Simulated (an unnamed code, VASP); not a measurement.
# Cs2ThCl6 (P-3m1): VASP beside the unnamed code, part 2 of 2

One calculation is typed for both programs; each brings its own data sets. How far apart do they land? The cell is taken from a series of runs on this material, whose earlier steps may have relaxed, scaled, displaced or heated it; both programs get it as it stands.

VASP 6.6.1 and the unnamed code.

So far: Starting point; the unnamed code: single point, PBE0 form with 33.9 % exact exchange.

## (3) VASP: single point, PBE0 form with 33.9 % exact exchange

Level of this step: PBE0 form with an exact-exchange share of 0.339; plane waves and PAW (Cs_sv, Th, Cl) (VASP).

The same cell, functional, mesh and smearing now go to VASP, with its own data sets.

Lines of VASP's logs that name or quote its potential files are left out.

The run reads the wave functions of an earlier VASP run, which isn't shown here.

The input, INCAR:

```
SYSTEM = Cs2ThCl6
PREC = Accurate
ENCUT = 400
EDIFF = 1E-06
NELM = 100
ISMEAR = -1
SIGMA = 0.01
LREAL = Auto
ALGO = Normal
LHFCALC = .TRUE.
AEXX = 0.339
GGA = PE
LASPH = .TRUE.
NBANDS = 253
PRECFOCK = Fast
LORBIT = 11
LWAVE = .FALSE.
LCHARG = .FALSE.
ISIF = 2
```

The input, POSCAR:

```
Cs2ThCl6
1.0
   11.3269125128      6.5395959900      0.0000000000
  -11.3269125114      6.5395959876      0.0000000000
    0.0000000000      0.0000000000     12.0313211800
Cs Th Cl
12 6 36
Direct
    0.0000000000      0.3333333333      0.1324075000
    0.3333333333      0.0000000000      0.1324075000
    0.6666666667      0.6666666667      0.1324075000
    0.0000000000      0.6666666667      0.3675925000
    0.3333333333      0.3333333333      0.3675925000
    0.6666666667      0.0000000000      0.3675925000
    0.0000000000      0.3333333333      0.6324075000
    0.3333333333      0.0000000000      0.6324075000
    0.6666666667      0.6666666667      0.6324075000
    0.0000000000      0.6666666667      0.8675925000
    0.3333333333      0.3333333333      0.8675925000
    0.6666666667      0.0000000000      0.8675925000
    0.0000000000      0.0000000000      0.0000000000
    0.3333333333      0.6666666667      0.0000000000
    0.6666666667      0.3333333333      0.0000000000
    0.0000000000      0.0000000000      0.5000000000
    0.3333333333      0.6666666667      0.5000000000
    0.6666666667      0.3333333333      0.5000000000
    0.0000000000      0.1707170000      0.3789810000
    0.3333333333      0.8373836667      0.3789810000
    0.6666666667      0.5040503333      0.3789810000
    0.1626163333      0.4959496667      0.3789810000
    0.4959496667      0.1626163333      0.3789810000
    0.8292830000      0.8292830000      0.3789810000
    0.1707170000      0.0000000000      0.3789810000
    0.5040503333      0.6666666667      0.3789810000
    0.8373836667      0.3333333333      0.3789810000
    0.0000000000      0.8292830000      0.1210190000
    0.3333333333      0.4959496667      0.1210190000
    0.6666666667      0.1626163333      0.1210190000
    0.1707170000      0.1707170000      0.1210190000
    0.5040503333      0.8373836667      0.1210190000
    0.8373836667      0.5040503333      0.1210190000
    0.1626163333      0.6666666667      0.1210190000
    0.4959496667      0.3333333333      0.1210190000
    0.8292830000      0.0000000000      0.1210190000
    0.0000000000      0.1707170000      0.8789810000
    0.3333333333      0.8373836667      0.8789810000
    0.6666666667      0.5040503333      0.8789810000
    0.1626163333      0.4959496667      0.8789810000
    0.4959496667      0.1626163333      0.8789810000
    0.8292830000      0.8292830000      0.8789810000
    0.1707170000      0.0000000000      0.8789810000
    0.5040503333      0.6666666667      0.8789810000
    0.8373836667      0.3333333333      0.8789810000
    0.0000000000      0.8292830000      0.6210190000
    0.3333333333      0.4959496667      0.6210190000
    0.6666666667      0.1626163333      0.6210190000
    0.1707170000      0.1707170000      0.6210190000
    0.5040503333      0.8373836667      0.6210190000
    0.8373836667      0.5040503333      0.6210190000
    0.1626163333      0.6666666667      0.6210190000
    0.4959496667      0.3333333333      0.6210190000
    0.8292830000      0.0000000000      0.6210190000
```

The input, KPOINTS:

```
Automatic mesh
0
Gamma
1 1 1
0 0 0
```

PAW data sets: Cs_sv, Th and Cl (PBE family, release 64).

Started as:

```sh
$ export OMP_NUM_THREADS=3
$ mpirun -np 1 vasp_gam
```

Numbers of over 12 decimals in the logs are rounded to 6 here.

The log of the run:

```text
[banner, memory and clock lines left out]
running    1 mpi-ranks, on    1 nodes
[...]
Offloading initialized ...    1 GPUs detected
[...]
LDA part: xc-table for (Slater+PW92), standard interpolation
 found WAVECAR, reading the header
 POSCAR, INCAR and KPOINTS ok, starting setup
[...]
reading WAVECAR
 the WAVECAR file was read successfully
 initial charge from wavefunction
 entering main loop
       N       E                     dE             d eps       ncg     rms          rms(c)
DAV:   1    -0.328451664014E+03   -0.32845E+03   -0.20239E+01   559   0.119E+01    0.936E+00
DAV:   2    -0.328672169563E+03   -0.22051E+00   -0.19604E+00   660   0.318E+00    0.456E+00
DAV:   3    -0.328467840102E+03    0.20433E+00   -0.60843E-01   596   0.149E+00    0.633E+00
DAV:   4    -0.328470405612E+03   -0.25655E-02   -0.30104E-01   652   0.943E-01    0.739E+00
[...]
DAV:  14    -0.328476083644E+03   -0.13907E-05   -0.84699E-07   335   0.210E-03    0.481E-02
DAV:  15    -0.328476084689E+03   -0.10456E-05   -0.33961E-07   327   0.142E-03    0.271E-02
DAV:  16    -0.328476085357E+03   -0.66757E-06   -0.14053E-07   327   0.106E-03
   1 F= -.32847609E+03 E0= -.32847609E+03  d E =-.164507E-15
```

Hardware: 1 × NVIDIA H100 80GB HBM3 (shared with other runs) with 1 MPI rank × 3 threads of AMD EPYC 7R13 (Zen 3), shared host.

OUTCAR, selected parts (step 3):

```text
  Total       10.3128771     10.3128771      9.0315324      0.0000000     -0.0000000     -0.0000000
  in kB        9.2701048      9.2701048      8.1183215      0.0000000     -0.0000000     -0.0000000
  external PRESSURE =       8.8861770 kB  Pullay stress =       0.0000000 kB

 POSITION                                       TOTAL-FORCE (eV/Angst)
 -----------------------------------------------------------------------------------
     -3.77564      2.17987      1.59304        -0.000000      0.000000      0.012479
      3.77564      2.17987      1.59304        -0.000000      0.000000      0.012479
      0.00000      8.71946      1.59304        -0.000000      0.000000      0.012479
     -7.55128      4.35973      4.42262         0.000000      0.000000     -0.012479
      0.00000      4.35973      4.42262         0.000000      0.000000     -0.012479
      7.55128      4.35973      4.42262         0.000000      0.000000     -0.012479
     -3.77564      2.17987      7.60870         0.000000      0.000000      0.012479
      3.77564      2.17987      7.60870         0.000000      0.000000      0.012479
      0.00000      8.71946      7.60870         0.000000      0.000000      0.012479
     -7.55128      4.35973     10.43828        -0.000000      0.000000     -0.012479
      0.00000      4.35973     10.43828         0.000000      0.000000     -0.012479
      7.55128      4.35973     10.43828         0.000000      0.000000     -0.012479
      0.00000      0.00000      0.00000         0.000000      0.000000     -0.000000
     -3.77564      6.53960      0.00000        -0.000000      0.000000     -0.000000
[...]
-----------------------------------------------------------------------------------
    total drift:                                0.000000      0.000010      0.000002

  FREE ENERGIE OF THE ION-ELECTRON SYSTEM (eV)
  ---------------------------------------------------
  free  energy   TOTEN  =      -328.4760853569 eV

  energy  without entropy=     -328.4760853569  energy(sigma->0) =     -328.47608536

[... 3 further parts left out ...]
[key lines of the parts left out:]
E-fermi :  -1.8441
```

The run ends at a pressure of 0.89 GPa, with forces up to 0.070 eV/Å.

## (4) Side by side

Known differences besides the potentials themselves: exact exchange at q = 0 is treated differently, which shows on coarse meshes; VASP keeps PBE cores, the unnamed code makes them for the functional; the cutoff is 420 eV in the unnamed code and 400 eV in VASP (PREC = Accurate, projectors in real space); VASP takes a coarser grid for exact exchange (PRECFOCK = Fast). Total energies have different zeros and are not compared.

Compared:

```csv
quantity,unnamed code,VASP,difference
gap on the k mesh (eV),7.921,7.939,-0.018
```

Forces on 9 of the 54 atoms, those with the largest forces and the largest differences (eV/Å; atoms numbered as in POSCAR):

```csv
atom,"unnamed code x, y, z","VASP x, y, z"
Cl19,"-0.036, 0.021, -0.035","-0.046, 0.027, -0.045"
Cl21,"-0.036, 0.021, -0.035","-0.046, 0.027, -0.045"
Cl25,"0.036, 0.021, -0.035","0.046, 0.027, -0.045"
Cl26,"0.036, 0.021, -0.035","0.046, 0.027, -0.045"
Cl27,"0.036, 0.021, -0.035","0.046, 0.027, -0.045"
Cl28,"0.036, -0.021, 0.035","0.046, -0.027, 0.045"
Cl29,"0.036, -0.021, 0.035","0.046, -0.027, 0.045"
Cl43,"0.036, 0.021, -0.035","0.046, 0.027, -0.045"
Cl45,"0.036, 0.021, -0.035","0.046, 0.027, -0.045"
```

The forces differ by 7.2 meV/Å r.m.s., which is 21.7 % of the r.m.s. force of 0.033 eV/Å (both taken over all components). A gap on the mesh is an upper bound, since the band edges may lie between its points; neither run holds spin-orbit coupling, which can move the band edges of a compound of Th.

## (5) Summary of results

```yaml
r_m_s_force_difference_single_point_pbe0_form_with_33p9_exact_exchange: 7.2 meV/Å
```

**Reading.** The r.m.s. force difference is 7.2 meV/Å (single point, PBE0 form with 33.9 % exact exchange), within the 12 meV/Å picked in this series as the mark of a large difference. Such differences can come from data sets, numerical settings and the points named under the comparisons, not from the functional's error against experiment.

[Lines on the potential files, build, host, timing and source positions are cut from VASP's logs without a mark.]

[Logs are printed without paths, hosts, clocks, repeated set-up lines and the standing remarks that a program may print on its own settings, such as how far it seeks lower states.]

[Hosts, paths, dates, database ids (printed as entryN), source tags and the programs' standing remarks are cut or masked in the printed files.]

[VASP runs that did not converge can be left out without a line of their own.]
